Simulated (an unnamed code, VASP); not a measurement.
# BaO: VASP beside the unnamed code

Aim: how closely do two programs agree when they are given the same cell, functional and k mesh? The cell is taken from a series of runs on this material, whose earlier steps may have relaxed or scaled it; both programs get it as it stands.

Calculated with the unnamed code; plane waves, with VASP 6.6.1 beside it; single point at LDA.

## Step 1: The starting structure

The structure is cubic, space group Fm-3m (No. 225). Conventional cell: a = 5.500 Å, b = 5.500 Å, c = 5.500 Å, α = 90.00°, β = 90.00°, γ = 90.00°. Nearest to O lie 6 Ba at 2.75 Å. Ba has 6 O at 2.75 Å nearest. Farther neighbours and most contacts between anions are not listed.

## Step 2: VASP: single point, LDA

With cell and atoms fixed, the geometry can't cause a difference; cores, projectors, grids and the points listed under the comparison can.

Lines of VASP's logs that name or quote its potential files are left out.

The input, INCAR:

```
SYSTEM = BaO
PREC = Accurate
ENCUT = 670
EDIFF = 1E-06
NELM = 100
ISMEAR = 0
SIGMA = 0.05
LREAL = .FALSE.
ALGO = Normal
GGA = CA
NBANDS = 40
LORBIT = 11
LWAVE = .FALSE.
LCHARG = .FALSE.
KPAR = 2
ISIF = 2
```

The input, POSCAR:

```
BaO
1.0
    0.0000000000      0.0000000000      5.5000000000
    5.5000000000      0.0000000000      0.0000000000
    0.0000000000      5.5000000000      0.0000000000
O Ba
4 4
Direct
    0.5000000000      0.5000000000      0.5000000000
    0.5000000000      0.0000000000      0.0000000000
    0.0000000000      0.0000000000      0.5000000000
    0.0000000000      0.5000000000      0.0000000000
    0.0000000000      0.0000000000      0.0000000000
    0.0000000000      0.5000000000      0.5000000000
    0.5000000000      0.5000000000      0.0000000000
    0.5000000000      0.0000000000      0.5000000000
```

The input, KPOINTS:

```
Automatic mesh
0
Gamma
4 4 4
0 0 0
```

The projector-augmented-wave data sets are O_GW and Ba_sv_GW (LDA family, release 64).

Command:

```console
mpirun -np 2 vasp_std
```

Numbers of over 12 decimals in the logs are rounded to 6 here.

Log:

```text
[banner, memory and clock lines left out]
running    2 mpi-ranks, on    1 nodes
 distrk:  each k-point on    1 cores,    2 groups
 distr:  one band on    1 cores,    1 groups

 POSCAR found type information on POSCAR O Ba
 POSCAR found :  2 types and       8 ions
 LDA part: xc-table for (Slater(with rela. corr.)+CA(PZ))
 , standard interpolation
 POSCAR, INCAR and KPOINTS ok, starting setup
 FFT: planning ... GRIDC
 FFT: planning ... GRID_SOFT
 FFT: planning ... GRID
 WAVECAR not read
 entering main loop
       N       E                     dE             d eps       ncg     rms          rms(c)
DAV:   1     0.995919639209E+03    0.99592E+03   -0.28520E+04   800   0.190E+03
DAV:   2     0.127130399995E+03   -0.86879E+03   -0.84843E+03  1200   0.545E+02
DAV:   3    -0.650344641451E+02   -0.19216E+03   -0.18387E+03  1352   0.238E+02
DAV:   4    -0.795311264760E+02   -0.14497E+02   -0.14368E+02  1280   0.735E+01
DAV:   5    -0.797902963601E+02   -0.25917E+00   -0.25842E+00  1280   0.138E+01    0.323E+01
DAV:   6    -0.658680604153E+02    0.13922E+02   -0.96297E+01  1320   0.765E+01    0.255E+01
DAV:   7    -0.649938383254E+02    0.87422E+00   -0.85126E+00  1224   0.225E+01    0.490E+01
DAV:   8    -0.653502187324E+02   -0.35638E+00   -0.35369E-01  1160   0.526E+00    0.652E+01
DAV:   9    -0.648138017737E+02    0.53642E+00   -0.50731E-01  1000   0.745E+00    0.309E+01
DAV:  10    -0.646707292095E+02    0.14307E+00   -0.22864E-01   920   0.523E+00    0.967E+00
DAV:  11    -0.646707250342E+02    0.41753E-05   -0.17014E-02  1136   0.639E-01    0.952E+00
DAV:  12    -0.646686828109E+02    0.20422E-02   -0.33345E-03  1352   0.283E-01    0.127E+01
DAV:  13    -0.646681318483E+02    0.55096E-03   -0.41588E-03  1112   0.574E-01    0.472E+00
DAV:  14    -0.646675195296E+02    0.61232E-03   -0.48152E-04  1272   0.134E-01    0.420E+00
DAV:  15    -0.646666359492E+02    0.88358E-03   -0.12328E-03  1152   0.215E-01    0.257E+00
DAV:  16    -0.646663332266E+02    0.30272E-03   -0.49057E-04  1224   0.122E-01    0.144E+00
DAV:  17    -0.646662264656E+02    0.10676E-03   -0.13527E-04  1264   0.651E-02    0.554E-01
DAV:  18    -0.646661795262E+02    0.46939E-04   -0.11825E-04  1216   0.542E-02    0.205E-01
DAV:  19    -0.646661770371E+02    0.24890E-05   -0.15353E-05  1200   0.242E-02    0.410E-02
DAV:  20    -0.646661760198E+02    0.10174E-05   -0.54063E-06   856   0.123E-02    0.202E-02
DAV:  21    -0.646661760559E+02   -0.36124E-07   -0.54337E-07   592   0.893E-03
   1 F= -.64666176E+02 E0= -.64666176E+02  d E =-.655029E-11
```

OUTCAR, selected parts (step 2):

```text
ion  position               nearest neighbor table
   1  0.500  0.500  0.500-   6 2.75   7 2.75   8 2.75   7 2.75   8 2.75   6 2.75
   2  0.500  0.000  0.000-   5 2.75   7 2.75   8 2.75   8 2.75   7 2.75   5 2.75
   3  0.000  0.000  0.500-   5 2.75   6 2.75   8 2.75   5 2.75   6 2.75   8 2.75
   4  0.000  0.500  0.000-   5 2.75   6 2.75   7 2.75   6 2.75   5 2.75   7 2.75
   5  0.000  0.000  0.000-   2 2.75   3 2.75   4 2.75   3 2.75   4 2.75   2 2.75
   6  0.000  0.500  0.500-   1 2.75   3 2.75   4 2.75   4 2.75   3 2.75   1 2.75
   7  0.500  0.500  0.000-   1 2.75   2 2.75   4 2.75   1 2.75   2 2.75   4 2.75
   8  0.500  0.000  0.500-   1 2.75   2 2.75   3 2.75   2 2.75   1 2.75   3 2.75

  LATTYP: Found a simple cubic cell.
 ALAT       =     5.5000000000

 Subroutine GETGRP returns: Found 48 space group operations
 (whereof 48 operations were pure point group operations)

The static configuration has the point symmetry O_h .

 Found     10 irreducible k-points:

   k-points           NKPTS =     10   k-points in BZ     NKDIM =     10   number of bands    NBANDS=     40

   dimension x,y,z NGX =    48 NGY =   48 NGZ =   48
   dimension x,y,z NGXF=    96 NGYF=   96 NGZF=   96

   ENCUT  =  670.0 eV  49.24 Ry    7.02 a.u.  11.61 11.61 11.61*2*pi/ulx,y,z

   NELECT =      64.0000    total number of electrons

 k-points in reciprocal lattice and weights: Automatic mesh
   0.00000000  0.00000000  0.00000000       0.016
   0.25000000  0.00000000  0.00000000       0.094
   0.50000000  0.00000000  0.00000000       0.047
   0.25000000  0.25000000  0.00000000       0.188
   0.50000000  0.25000000  0.00000000       0.188
   0.50000000  0.50000000  0.00000000       0.047
   0.25000000  0.25000000  0.25000000       0.125
   0.50000000  0.25000000  0.25000000       0.188
   0.50000000  0.50000000  0.25000000       0.094
   0.50000000  0.50000000  0.50000000       0.016

 average (electrostatic) potential at core
       1 -69.4869       2 -69.4869       3 -69.4869       4 -69.4869       5 -70.9322
       6 -70.9322       7 -70.9322       8 -70.9322

 E-fermi :   4.3937

 k-point     1 :       0.0000    0.0000    0.0000
  band No.  band energies     occupation
    ...
     28       3.9080      2.00000
     29       3.9080      2.00000
     30       4.1751      2.00000
     31       4.1751      2.00000
     32       4.1751      2.00000
     33       5.9873      0.00000
     34       5.9873      0.00000
     35       5.9873      0.00000
     36       7.6383      0.00000
     37       8.8283      0.00000
    ...

 k-point     2 :       0.2500    0.0000    0.0000
  band No.  band energies     occupation
    ...
     28       3.8324      2.00000
     29       3.8680      2.00000
     30       3.8680      2.00000
     31       4.0936      2.00000
     32       4.0936      2.00000
     33       6.2392      0.00000
     34       6.7392      0.00000
     35       6.7392      0.00000
     36       8.0556      0.00000
     37       8.3363      0.00000
    ...

 k-point     3 :       0.5000    0.0000    0.0000
  band No.  band energies     occupation
    ...
     28       3.6943      2.00000
     29       3.9338      2.00000
     30       3.9338      2.00000
     31       3.9338      2.00000
     32       3.9338      2.00000
     33       6.9701      0.00000
     34       6.9701      0.00000
     35       8.5744      0.00000
     36       8.5744      0.00000
     37       8.5744      0.00000
    ...

  Total       -2.9554166     -2.9554166     -2.9554166      0.0000000      0.0000000     -0.0000000
  in kB      -28.4604149    -28.4604149    -28.4604149      0.0000000      0.0000000     -0.0000000
  external PRESSURE =     -28.4604149 kB  Pullay stress =       0.0000000 kB

  energy-cutoff  :      670.00
  volume of cell :      166.38
      direct lattice vectors                 reciprocal lattice vectors
     0.000000000  0.000000000  5.500000000     0.000000000  0.000000000  0.181818182
     5.500000000  0.000000000  0.000000000     0.181818182  0.000000000  0.000000000
     0.000000000  5.500000000  0.000000000     0.000000000  0.181818182  0.000000000

 POSITION                                       TOTAL-FORCE (eV/Angst)
 -----------------------------------------------------------------------------------
      2.75000      2.75000      2.75000         0.000000     -0.000000      0.000000
      0.00000      0.00000      2.75000         0.000000      0.000000      0.000000
      0.00000      2.75000      0.00000        -0.000000      0.000000      0.000000
      2.75000      0.00000      0.00000         0.000000      0.000000     -0.000000
      0.00000      0.00000      0.00000        -0.000000     -0.000000     -0.000000
      2.75000      2.75000      0.00000        -0.000000      0.000000     -0.000000
      2.75000      0.00000      2.75000         0.000000      0.000000      0.000000
      0.00000      2.75000      2.75000        -0.000000     -0.000000     -0.000000
 -----------------------------------------------------------------------------------
    total drift:                                0.000000      0.000000      0.000000

  FREE ENERGIE OF THE ION-ELECTRON SYSTEM (eV)
  ---------------------------------------------------
  free  energy   TOTEN  =       -64.6661760559 eV

  energy  without entropy=      -64.6661760559  energy(sigma->0) =      -64.66617606

 total charge
# of ion       s       p       d       f       tot
--------------------------------------------------
    1        1.525   3.322   0.000   0.000   4.847
    2        1.525   3.322   0.000   0.000   4.847
    3        1.525   3.322   0.000   0.000   4.847
    4        1.525   3.322   0.000   0.000   4.847
    5        2.520   5.686   0.332   0.065   8.603
    6        2.520   5.686   0.332   0.065   8.603
    7        2.520   5.686   0.332   0.065   8.603
    8        2.520   5.686   0.332   0.065   8.603
--------------------------------------------------
tot         16.180  36.033   1.330   0.258  53.801

[... 3 further parts left out ...]
```

The gap is read on the k-mesh alone, so it is an upper bound where the band edges lie off the mesh.

## Step 3: unnamed code: single point, LDA

The unnamed code runs on its default PAW (the set named soft_2) files.

The same cell, functional (in two slightly different forms), mesh and smearing now go to the unnamed code, which takes its cutoff from its data sets.

The input, input.yaml:

```yaml
crystal:
  lattice:
    - [0.0, 0.0, 5.5]
    - [5.5, 0.0, 0.0]
    - [0.0, 5.5, 0.0]
  atoms:
    - { symbol: O, position: [0.5, 0.5, 0.5] }
    - { symbol: Ba, position: [0.0, 0.0, 0.0] }
    - { symbol: Ba, position: [0.0, 0.5, 0.5] }
    - { symbol: Ba, position: [0.5, 0.5, 0.0] }
    - { symbol: Ba, position: [0.5, 0.0, 0.5] }
    - { symbol: O, position: [0.5, 0.0, 0.0] }
    - { symbol: O, position: [0.0, 0.0, 0.5] }
    - { symbol: O, position: [0.0, 0.5, 0.0] }
hamiltonian:
  xc: lda
  pseudopotentials: { kind: paw }
kpoints:
  mp_grid: { grid: [4, 4, 4] }
scf:
  occupations: { method: gaussian, width: 0.05 }
  n_extra_bands: 6
output:
  forces: true
  stress: true
  eigenvalues: true
  write_density: true
  write_potential: true
  elf: true
  volumetric_format: npy
```

Command:

```console
dft run input.yaml --threads 4 --pin off --max-ram 9216MiB --backend cpu --events-out ev --progress --plain --runs-dir out
```

Log:

```text
scf.n_extra_bands = 6 over 32 filled bands (N_el = 64.0): the run solves 38 bands
Engine: dft, x86_64-unknown-linux-gnu
Pseudopotentials: kind: paw
Pseudopotential: O, paw, valence charge 6, recommended cutoff 420 eV (normal), O.paw
Pseudopotential: Ba, paw, valence charge 10, recommended cutoff 420 eV (normal), Ba.paw
Functional definition: SPW92
  exchange = slater_x
  correlation = pw_c
Crystal: 8 atoms, lattice volume = 166.375 Å³
Basis set: ecut = 420 eV, 3239 PW (Γ)
Bands: 38, of which v1, the nominal top of the filled ones, is band 32 counted from 1 (31 counted from 0)
Symmetry: 192 space group operations
Space group: Fm-3m (ITA 225), of the structure as read, at distance tolerance 5.5e-5 Å
k-points: 10 of 64
Non-local potential: O, projectors of the file, l = 0: 2, l = 1: 2, l = 2: 1
Non-local potential: Ba, projectors of the file, l = 0: 3, l = 1: 2, l = 2: 2, l = 3: 2
PAW form: soft (Blöchl's): semilocal exchange-correlation on the pseudo side does not see the compensation charge
PAW frozen core: O, regenerated for the run's functional, and the local potential with it (the file was generated under x = pbe(κ = 0.804, μ = 0.219515), c = pbe(β = 0.066725))
PAW frozen core: Ba, regenerated for the run's functional, and the local potential with it (the file was generated under x = pbe(κ = 0.804, μ = 0.219515), c = pbe(β = 0.066725))
PAW one-centre angular grid: O, 110 points (default); XC on 64 Gauss nodes
PAW one-centre angular grid: Ba, 194 points (default); XC on 64 Gauss nodes
Initial density: superposition of atomic densities (neutral atoms: chi_scale 0, normalization atom), corrected by the library's trained network
Initial wavefunctions: pseudopotential atomic-orbital guess
Functional: x = slater, c = lda
SCF iter   1: F=—  HF=-25350.431947 eV  |F-HF|=—  |Δ(HF+E_count)|=         —  Δρ=1.51e-2  dr2=4.18e-1  ethr=1.77e-3  ⟨swp⟩=12.1  Hψ=2092  notcnv=0
preconditioner: auto → Resta (q_TF=auto, 2.327 Å⁻¹)  ε∞=4.6  [insulator: Δε(μ)=1.573 eV  Ē_g=11.359 eV  σ=0.050 eV  W_gap=1.00  n_scr=32 (ndim 8)  ℏωp=21.5 eV  f_vac=0.000  D(μ)=0.00/eV (n_scr^D=0)  ε∞_Penn≈4.6]
SCF iter   2: F=—  HF=-25350.365114 eV  |F-HF|=—  |Δ(HF+E_count)|=   6.68e-2  Δρ=8.62e-3  dr2=7.76e-2  ethr=6.53e-4  ⟨swp⟩=2.4  Hψ=710  notcnv=0  defer=16
SCF iter   3: F=—  HF=-25350.347960 eV  |F-HF|=—  |Δ(HF+E_count)|=   1.72e-2  Δρ=1.89e-3  dr2=3.58e-3  ethr=1.21e-4  ⟨swp⟩=2.1  Hψ=616  notcnv=0  defer=17
SCF iter   4: F=—  HF=-25350.347006 eV  |F-HF|=—  |Δ(HF+E_count)|=   9.54e-4  Δρ=2.24e-4  dr2=9.81e-5  ethr=5.60e-6  ⟨swp⟩=2.1  Hψ=589  notcnv=0  defer=17
SCF iter   5: F=—  HF=-25350.347006 eV  |F-HF|=—  |Δ(HF+E_count)|=   6.86e-7  Δρ=4.45e-5  dr2=2.37e-6  ethr=1.53e-7  ⟨swp⟩=2.7  Hψ=585  notcnv=0  defer=17
SCF iter   6: F=-25350.347007 eV  HF=-25350.347007 eV  |F-HF|=3.29e-8  |Δ(HF+E_count)|=   8.75e-7  Δρ=5.56e-6  dr2=4.29e-8  ethr=1.56e-10  ⟨swp⟩=13.2  Hψ=3179  notcnv=0
SCF 1 converged in 6 iterations: F = -25350.347007 eV  dr2 = 4.29e-8
  greatest PAW one-centre occupation: 0.956 electrons in one spin orbital (limit 2), on the Ba atom at site 4 (counted from 0), in its partial waves of l = 0
SCF converged after 6 iterations
Free energy (F): -25350.347007 eV
Harris-Foulkes:  -25350.347007 eV  (|F-HF|=3.29e-8)
Internal energy: -25350.347007 eV  (E = F + TS)
E sigma→0 (E₀):  -25350.347007 eV
Fermi energy:    9.401350 eV
--- Per-component energies (eV) ---
  E_band       = -61.847006
  E_kinetic    = 1375.534272
  E_local      = -2218.874854  (includes V_loc(G=0)·N_el)
  E_nonlocal   = 440.182222
  E_hartree    = 783.050608
  E_xc         = -964.716496
  E_vxc        = -925.570052  (∫ρ·V_xc dr)
  E_paw        = -20817.310339  (= ΣΔE_a)
  E_vpaw       = -299.235034  (= ΣTr[D̂ρ^β])
  E_aug_tail   = 0.009793  (compensation charges beyond the density's cutoff)
  E_ewald      = -3949.739961
  E_core_change = 1.517748  (= ΣΔE_core)
  E_smearing   = -0.000000  (= −TS)
  E_closure    = 0.000000  (closes the sum)
  Σ components = -25350.347007   (vs F -25350.347007, Δ=0.00e0)
--- Forces (eV/Å), atoms counted from 1 ---
  atom   1  O      0.00000000    -0.00000000     0.00000000
  atom   2  Ba     0.00000000    -0.00000000     0.00000000
  atom   3  Ba     0.00000000    -0.00000000    -0.00000000
  atom   4  Ba     0.00000000    -0.00000000    -0.00000000
  atom   5  Ba     0.00000000    -0.00000000     0.00000000
  atom   6  O      0.00000000    -0.00000000    -0.00000000
  atom   7  O      0.00000000    -0.00000000    -0.00000000
  atom   8  O      0.00000000    -0.00000000     0.00000000
  max |Σ_I F_I| component: 1.45e-28 eV/Å
--- Stress (GPa, compression-positive) ---
       -2.855943      -0.000000       0.000000
       -0.000000      -2.855943      -0.000000
        0.000000       0.000000      -2.855943
  P = ⅓ Tr σ = -2.8559 GPa (-28.559 kbar)
--- Band table (eV; the first three rows and the last of 10) ---
  k-point 0: bands = [... 28 lower, 8.2243, 8.4887, 8.4887, 8.4887, 10.3140, 10.3140, 10.3140, 11.9330, ... 2 higher]
  k-point 1: bands = [... 28 lower, 8.1837, 8.1837, 8.4072, 8.4072, 10.5659, 11.0651, 11.0651, 12.3832, ... 2 higher]
  k-point 2: bands = [... 28 lower, 8.2486, 8.2486, 8.2486, 8.2486, 11.2972, 11.2972, 12.8993, 12.8993, ... 2 higher]
  k-point 9: bands = [... 28 lower, 6.8856, 6.8856, 6.8856, 6.8856, 13.3732, 13.3732, 13.3732, 13.3732, ... 2 higher]
```

It took 1.2 s on 4 threads of Intel Xeon Platinum 8488C (Sapphire Rapids), shared host; peak memory 0.55 GiB.

The run ends at a pressure of -2.86 GPa.

## Step 4: Side by side

Known differences besides the PAW data sets themselves: the two LDA forms differ slightly; the cutoff is 420 eV in the unnamed code and 670 eV in VASP; the unnamed code makes its cores anew for this functional, VASP keeps those of its LDA data sets. Total energies have different zeros and are not compared.

Both answers:

| quantity | unnamed code | VASP | difference |
| --- | --- | --- | --- |
| pressure (GPa) | -2.86 | -2.85 | -0.01 |
| gap on the k mesh (eV) | 1.825 | 1.812 | +0.013 |

The unnamed code's pressure holds a Pulay correction of 0.40 GPa; VASP's holds none.

## Step 5: Further runs

How far does this hang on the set-up? Further runs change one program's set-up at a time, as the table lists.

| run | difference in gap on the k mesh (eV) |
| --- | --- |
| as above | 0.013 |
| VASP with the data sets O_h and Ba_sv and a cutoff of 1230 eV | 0.080 |

## Step 6: Outcome

| Quantity | Value |
| --- | --- |
| difference in gap on the k mesh (single point, LDA) | 0.013 eV |

**Reading.** The difference in gap on the k mesh is 0.013 eV (single point, LDA), within the 0.08 eV picked in this series as the mark of a large difference. For single point, LDA: no further run halves the difference in gap on the k mesh (one raises it to 0.080 eV). How closely two codes agree says nothing of how well the functional describes the real material.

[Lines on the potential files, build, host, timing and source positions are cut from VASP's logs without a mark.]

[Logs are printed without paths, hosts, clocks, repeated set-up lines and the standing remarks that a program may print on its own settings, such as how far it seeks lower states.]

[Hosts, paths, dates, database ids (printed as entryN), source tags and the programs' standing remarks are cut or masked in the printed files.]
